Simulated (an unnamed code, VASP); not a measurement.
**WS2: VASP beside the unnamed code**

Wanted: the spread between two codes on one cell, functional and k mesh. The structure shown is the start of the unnamed-code relaxation below; VASP solves that cell, so the two are compared at the walk's first step.

Calculated with the unnamed code; plane waves, with VASP 6.6.1 beside it; r2SCAN with D3(BJ).

## Step 1: Set-up

The cell holds 6 atoms: 4 S and 2 W. Its edges and angles: a = 3.158 Å, b = 3.158 Å, c = 24.294 Å, α = 90.0°, β = 90.0°, γ = 120.0°. It derives from WS2 (Tungstenite). As first built, before any earlier steps moved the atoms or strained the cell (in the runner's words): kind sheets cut from a layered crystal; sheets 2. Vacuum lies along c.

## Step 2: unnamed code: relaxation, r2SCAN with D3(BJ)

The unnamed code runs on its default PAW (the set named soft_2) files.

The two programs are compared at the cell with which this relaxation starts, whose forces are those of its first step.

Contents of input.yaml:

```yaml
crystal:
  lattice:
    - [3.158, 0.0, 0.0]
    - [-1.579, 2.734908225, 0.0]
    - [0.0, 0.0, 24.2936903333]
  atoms:
    - { symbol: S, position: [0.666666667, 0.333333333, 0.691277863] }
    - { symbol: W, position: [0.333333333, 0.666666667, 0.626076708] }
    - { symbol: S, position: [0.666666667, 0.333333333, 0.562423129] }
    - { symbol: S, position: [0.0, 0.0, 0.437576871] }
    - { symbol: W, position: [0.666666667, 0.333333333, 0.372375716] }
    - { symbol: S, position: [0.0, 0.0, 0.308722137] }
kpoints:
  mp_grid: { grid: [12, 12, 1] }
scf:
  occupations: { method: fermi_dirac, width: 0.02 }
  n_extra_bands: 8
hamiltonian:
  xc: r2scan
  pseudopotentials: { kind: paw }
  dispersion: d3bj
output:
  forces: true
  write_potential: true
  volumetric_format: []
relax:
  f_tol: 0.03
  max_steps: 45
  cell: { fix: [c, alpha, beta] }
```

Launch:

```sh
$ dft run input.yaml --threads 2 --pin off --max-ram 4096MiB --backend cpu --events-out ev --progress --plain --runs-dir out
```

Numbers of over 12 decimals in the logs are rounded to 6 here.

What it wrote:

```text
Warning: the engine holds no damping parameters fitted to this dispersion correction and functional, so the run takes those fitted to r2scan beside the three-body term, which d3bj leaves out (hamiltonian.dispersion, under Limitations)
scf.n_extra_bands = 8 over 26 filled bands (N_el = 52.0): the run solves 34 bands
Engine: dft, x86_64-unknown-linux-gnu
Pseudopotentials: kind: paw
Pseudopotential: S, paw, valence charge 6, recommended cutoff 500 eV (meta_gga), S.paw
Pseudopotential: W, paw, valence charge 14, recommended cutoff 500 eV (meta_gga), W.paw
Functional definition: r2SCAN
  parameter k0 = 0.174
  parameter k1 = 0.065
  parameter a1 = 4.9479
  exchange = r2scan_x(k0 = k0, k1 = k1, a1 = a1)
  correlation = r2scan_c
Crystal: 6 atoms, lattice volume = 209.821 Å³
Basis set: ecut = 500 eV, 5285 PW (Γ), exchange–correlation on 96×96×720 points (64 copies of the dense FFT grid, shifted against one another)
Bands: 34, of which v1, the nominal top of the filled ones, is band 26 counted from 1 (25 counted from 0)
Symmetry: 6 space group operations
Space group: P3m1 (ITA 156), of the structure as read, at distance tolerance 5.9e-5 Å
k-points: 19 of 144 (time reversal used)
Non-local potential: S, projectors of the file, l = 0: 2, l = 1: 2, l = 2: 2
Non-local potential: W, projectors of the file, l = 0: 3, l = 1: 2, l = 2: 2, l = 3: 1
PAW form: soft (Blöchl's): semilocal exchange-correlation on the pseudo side does not see the compensation charge
PAW frozen core: S, regenerated for the run's functional (the file was generated under x = pbe(κ = 0.804, μ = 0.219515), c = pbe(β = 0.066725))
PAW frozen core: W, regenerated for the run's functional (the file was generated under x = pbe(κ = 0.804, μ = 0.219515), c = pbe(β = 0.066725))
PAW one-centre angular grid: S, 302 points (default); XC on 160 Gauss nodes
PAW one-centre angular grid: W, 590 points (default); XC on 160 Gauss nodes
Initial density: superposition of atomic densities (neutral atoms: chi_scale 0, normalization atom), corrected by the library's trained network
Initial wavefunctions: pseudopotential atomic-orbital guess
Functional: x = r2scan, c = r2scan; τ floored in thin density (d = 2e-4 eV/Å³)
SCF iter   1: F=—  HF=-24424.045905 eV  |F-HF|=—  |Δ(HF+E_count)|=         —  Δρ=5.89e-3  dr2=6.98e-2  dr2_τ=1.73e-1  ethr=1.77e-3  ⟨swp⟩=10.5  Hψ=3810  notcnv=0  defer=1
preconditioner: auto → none  [insulator: Δε(μ)=1.531 eV  Ē_g=9.287 eV  σ=0.020 eV  W_gap=1.00  n_scr=16 (ndim 8)  ℏωp=15.4 eV  f_vac=0.484  D(μ)=0.00/eV (n_scr^D=0)  ε∞_Penn≈3.7]
SCF iter   2: F=—  HF=-24424.223986 eV  |F-HF|=—  |Δ(HF+E_count)|=   1.78e-1  Δρ=5.58e-3  dr2=3.14e-1  dr2_τ=9.74e-3  ethr=1.34e-4  ⟨swp⟩=4.8  Hψ=1837  notcnv=0  defer=48
SCF iter   3: F=—  HF=-24424.197072 eV  |F-HF|=—  |Δ(HF+E_count)|=   2.69e-2  Δρ=3.08e-3  dr2=9.67e-2  dr2_τ=1.14e-3  ethr=1.34e-4  ⟨swp⟩=5.1  Hψ=1580  notcnv=0  defer=47
SCF iter   4: F=—  HF=-24424.193194 eV  |F-HF|=—  |Δ(HF+E_count)|=   3.88e-3  Δρ=2.27e-3  dr2=2.39e-2  dr2_τ=1.32e-3  ethr=1.34e-4  ⟨swp⟩=3.4  Hψ=1005  notcnv=0  defer=47
SCF iter   5: F=—  HF=-24424.193249 eV  |F-HF|=—  |Δ(HF+E_count)|=   5.48e-5  Δρ=1.04e-3  dr2=1.65e-3  dr2_τ=8.71e-5  ethr=4.60e-5  ⟨swp⟩=2.4  Hψ=892  notcnv=0  defer=48
SCF iter   6: F=—  HF=-24424.194602 eV  |F-HF|=—  |Δ(HF+E_count)|=   1.35e-3  Δρ=4.30e-4  dr2=2.03e-3  dr2_τ=3.51e-5  ethr=3.16e-6  ⟨swp⟩=3.3  Hψ=1340  notcnv=0  defer=48
SCF iter   7: F=—  HF=-24424.194464 eV  |F-HF|=—  |Δ(HF+E_count)|=   1.38e-4  Δρ=1.31e-4  dr2=1.42e-4  dr2_τ=1.14e-6  ethr=3.16e-6  ⟨swp⟩=1.7  Hψ=760  notcnv=0  defer=48
SCF iter   8: F=—  HF=-24424.194463 eV  |F-HF|=—  |Δ(HF+E_count)|=   5.77e-7  Δρ=4.95e-5  dr2=1.08e-5  dr2_τ=5.69e-7  ethr=2.74e-7  ⟨swp⟩=2.3  Hψ=915  notcnv=0  defer=48
SCF iter   9: F=—  HF=-24424.194357 eV  |F-HF|=—  |Δ(HF+E_count)|=   1.06e-4  Δρ=3.07e-5  dr2=4.05e-6  dr2_τ=2.14e-7  ethr=2.08e-8  ⟨swp⟩=2.6  Hψ=1137  notcnv=0  defer=48
SCF iter  10: F=—  HF=-24424.194357 eV  |F-HF|=—  |Δ(HF+E_count)|=   3.75e-8  Δρ=1.02e-5  dr2=2.38e-7  dr2_τ=8.91e-9  ethr=7.80e-9  ⟨swp⟩=2.2  Hψ=819  notcnv=0  defer=48
SCF iter  11: F=-24424.194358 eV  HF=-24424.194358 eV  |F-HF|=2.52e-8  |Δ(HF+E_count)|=   2.36e-7  Δρ=3.06e-6  dr2=1.32e-8  dr2_τ=7.97e-10  ethr=1.92e-10  ⟨swp⟩=11.9  Hψ=5297  notcnv=0
SCF 1 converged in 11 iterations: F = -24424.194358 eV  dr2 = 1.32e-8
  greatest PAW one-centre occupation: 0.999 electrons in one spin orbital (limit 2), on the W atom at site 4 (counted from 0), in its partial waves of l = 0
relax step   1: F+E_penalty+E_count = -24424.19435764 eV  Δ(F+E_penalty+E_count) = +0.000e0 eV  max|allowed force component| = 6.502e-1 eV/Å  Δτ_max = 0.0000 Å  P = +0.430 GPa  Ω = 209.821 Å³  fix = [c, alpha, beta]  reactions: c +0.040 GPa  (11 SCF iters, dr2 threshold 1.00e-7 eV, accepted)
Crystal: 6 atoms, lattice volume = 214.060 Å³
[...]
Initial wavefunctions: pseudopotential atomic-orbital guess (no wavefunctions were taken with the density)
iter 1 solved again at ethr=4.09e-7 eV; its pass at ethr=3.10e-3 eV (dr2=2.13e-4 eV) is discarded
SCF iter   1: F=—  HF=-24424.209877 eV  |F-HF|=—  |Δ(HF+E_count)|=         —  Δρ=2.06e-5  dr2=6.59e-8  dr2_τ=3.74e-7  ethr=4.09e-7  ⟨swp⟩=4.3  Hψ=5913  notcnv=0
eigensolver tolerance schedule: the retry pair's looser diagonalisation over-reported the residual by 3222.67 of it (diagonalisation noise at 0.74 of the residual, at the tolerance the schedule requests for it); recorded, not acted on — ethr = c·dr2/N_el stays at c = 1.0e-1
preconditioner: auto → none  [insulator: Δε(μ)=1.486 eV  Ē_g=9.280 eV  σ=0.020 eV  W_gap=1.00  n_scr=16 (ndim 8)  ℏωp=15.3 eV  f_vac=0.481  D(μ)=0.00/eV (n_scr^D=0)  ε∞_Penn≈3.7]
SCF iter   2: F=—  HF=-24424.210004 eV  |F-HF|=—  |Δ(HF+E_count)|=   1.27e-4  Δρ=1.06e-5  dr2=2.30e-7  dr2_τ=1.05e-7  ethr=1.27e-10  ⟨swp⟩=4.9  Hψ=2044  notcnv=0
SCF iter   3: F=—  HF=-24424.210022 eV  |F-HF|=—  |Δ(HF+E_count)|=   1.81e-5  Δρ=8.42e-6  dr2=3.43e-7  dr2_τ=4.71e-8  ethr=1.27e-10  ⟨swp⟩=3.3  Hψ=1291  notcnv=0
SCF iter   4: F=—  HF=-24424.210045 eV  |F-HF|=—  |Δ(HF+E_count)|=   2.34e-5  Δρ=2.14e-6  dr2=6.70e-9  dr2_τ=2.57e-9  ethr=1.27e-10  ⟨swp⟩=3.6  Hψ=1508  notcnv=0
SCF iter   5: F=—  HF=-24424.210050 eV  |F-HF|=—  |Δ(HF+E_count)|=   4.40e-6  Δρ=9.24e-7  dr2=9.13e-10  dr2_τ=4.36e-10  ethr=1.29e-11  ⟨swp⟩=3.3  Hψ=1344  notcnv=0
SCF iter   6: F=—  HF=-24424.210050 eV  |F-HF|=—  |Δ(HF+E_count)|=   6.38e-7  Δρ=4.43e-7  dr2=2.41e-10  dr2_τ=8.11e-11  ethr=1.76e-12  ⟨swp⟩=3.3  Hψ=1374  notcnv=0
SCF iter   7: F=—  HF=-24424.210050 eV  |F-HF|=—  |Δ(HF+E_count)|=   1.39e-8  Δρ=2.28e-7  dr2=4.12e-10  dr2_τ=2.09e-11  ethr=1.00e-12  ⟨swp⟩=3.4  Hψ=1129  notcnv=0
SCF iter   8: F=-24424.210050 eV  HF=-24424.210050 eV  |F-HF|=1.27e-9  |Δ(HF+E_count)|=   5.26e-9  Δρ=7.81e-8  dr2=1.20e-11  dr2_τ=1.96e-12  ethr=1.00e-12  ⟨swp⟩=7.3  Hψ=4004  notcnv=0
SCF 5 converged in 8 iterations: F = -24424.210050 eV  dr2 = 1.20e-11
relax step   5: F+E_penalty+E_count = -24424.21005021 eV  Δ(F+E_penalty+E_count) = -2.295e-4 eV  max|allowed force component| = 8.634e-3 eV/Å  Δτ_max = 0.0000 Å  P = -0.024 GPa  Ω = 211.381 Å³  fix = [c, alpha, beta]  reactions: c -0.054 GPa  stress off target by 8.96e-3 GPa on what of the cell is left free  SCF on the basis re-selected at this cell (its energy is not comparable with the rows above)  (8 SCF iters)
basis re-selected at this cell: Δ(F+E_penalty+E_count) = -2.295e-4 eV, ΔP = +0.000 GPa vs the last step (what re-selecting the basis moved, of the pressure what is left beyond the Pulay correction that the steps carried, after the strain that the cell walked since its last selection, with what the two solves' SCF thresholds leave and, on support functions, any second-order correction that the steps lacked; it is no m [...]
WARN: The output density's exchange-correlation potential varies sharply where the density is thin. Do not read a vacuum level from v_tot or v_xc, or from such a field of the output density. On a cell that repeats whose density bears no net charge and no dipole along the vacuum's axis use v_es (v_loc + v_h of the components); under efield.dipole_correction with no amplitude use v_es + v_field, which holds any externa [...]
SCF converged after 8 iterations
Free energy (F): -24424.210050 eV
Harris-Foulkes:  -24424.210050 eV  (|F-HF|=1.27e-9)
Internal energy: -24424.210050 eV  (E = F + TS)
E sigma→0 (E₀):  -24424.210050 eV
Fermi energy:    3.746376 eV
--- Per-component energies (eV) ---
  E_band       = -848.175219
  E_kinetic    = 1334.042139
  E_local      = -34918.447254  (includes V_loc(G=0)·N_el)
  E_nonlocal   = 115.533558
  E_hartree    = 16881.823967
  E_xc         = -866.875129
  E_vxc        = -900.494209  (∫ρ·V_xc dr)
  E_paw        = -19624.438958  (= ΣΔE_a)
  E_vpaw       = -287.220949  (= ΣTr[D̂ρ^β])
  E_aug_tail   = -0.000096  (compensation charges beyond the density's cutoff)
  E_vtau       = 44.763636  (kinetic-family band-sum trace: ∫τ·v_τ [+ j·A + Jᵃ·Aᵃ] dr)
  E_ewald      = 12656.728775
  E_disp       = -0.962088  (pairwise vdW)
  E_core_change = -1.614965  (= ΣΔE_core)
  E_smearing   = -0.000000  (= −TS)
  E_closure    = -0.000000  (closes the sum)
  Σ components = -24424.210050   (vs F -24424.210050, Δ=0.00e0)
--- Forces (eV/Å), atoms counted from 1 ---
  atom   1  S     -0.00000000     0.00000000    -0.00853124
  atom   2  W      0.00000000     0.00000000    -0.00000011
  atom   3  S      0.00000000     0.00000000     0.00787025
  atom   4  S      0.00000000    -0.00000000    -0.00635916
  atom   5  W      0.00000000     0.00000000    -0.00161344
  atom   6  S     -0.00000000    -0.00000000     0.00863458
  max |Σ_I F_I| component: 8.83e-7 eV/Å
--- Stress (GPa, compression-positive) ---
       -0.008962       0.000000      -0.000000
        0.000000      -0.008962       0.000000
       -0.000000       0.000000      -0.054108
  P = ⅓ Tr σ = -0.0240 GPa (-0.240 kbar)
--- Band table (eV; the first three rows and the last of 19) ---
  k-point 0: bands = [... 22 lower, 0.8364, 0.8428, 2.3430, 3.0114, 5.6373, 5.6373, 5.6958, 5.6958, ... 4 higher]
  k-point 1: bands = [... 22 lower, 0.9039, 1.2567, 2.3083, 2.8570, 5.5315, 5.5660, 5.6199, 5.6596, ... 4 higher]
  k-point 2: bands = [... 22 lower, 0.8685, 1.2961, 2.1028, 2.3705, 5.0347, 5.3463, 5.4217, 5.5339, ... 4 higher]
  k-point 18: bands = [... 22 lower, -0.0074, 0.0846, 2.5227, 2.5812, 4.4970, 4.5461, 6.0736, 6.1129, ... 4 higher]
--- Relaxed structure (4 steps of the walk, 3 accepted, 1 SCFs on fresh bases) ---
  F+E_penalty+E_count = -24424.21005021 eV   max|allowed force component| = 8.634e-3 eV/Å   (the final SCF, on the basis selected at the relaxed cell)
  cell:  # Å, volume = 211.3806 Å³
    - [3.169717, 0, 0]
    - [-1.584859, 2.745056, 0]
    - [0, 0, 24.2936903333]
  atoms:
    - { symbol: S, position: [0.666667, 0.333333, 0.692032] }
    - { symbol: W, position: [0.333333, 0.666667, 0.627736] }
    - { symbol: S, position: [0.666667, 0.333333, 0.563512] }
    - { symbol: S, position: [-2.2496173875589227e-17, 1.2335811399084736e-17, 0.435981] }
    - { symbol: W, position: [0.666667, 0.333333, 0.371738] }
    - { symbol: S, position: [-2.2309982841551044e-17, 1.2335811399084736e-17, 0.307454] }
```

Wall time 23 s (2 threads of AMD EPYC 9R45 (Zen 5), shared host); peak memory 0.92 GiB.

Reading the cycles: dr2 is the Hartree energy of the density residual (eV), the measure of convergence; HF is the Harris–Foulkes estimate of the energy, which meets the free energy F at convergence.

(Part 1 of 2 ends here.)

[Lines on the potential files, build, host, timing and source positions are cut from VASP's logs without a mark.]

[Logs are printed without paths, hosts, clocks, repeated set-up lines and the standing remarks that a program may print on its own settings, such as how far it seeks lower states.]

[Hosts, paths, dates, database ids (printed as entryN), source tags and the programs' standing remarks are cut or masked in the printed files.]

[VASP runs that did not converge can be left out without a line of their own.]
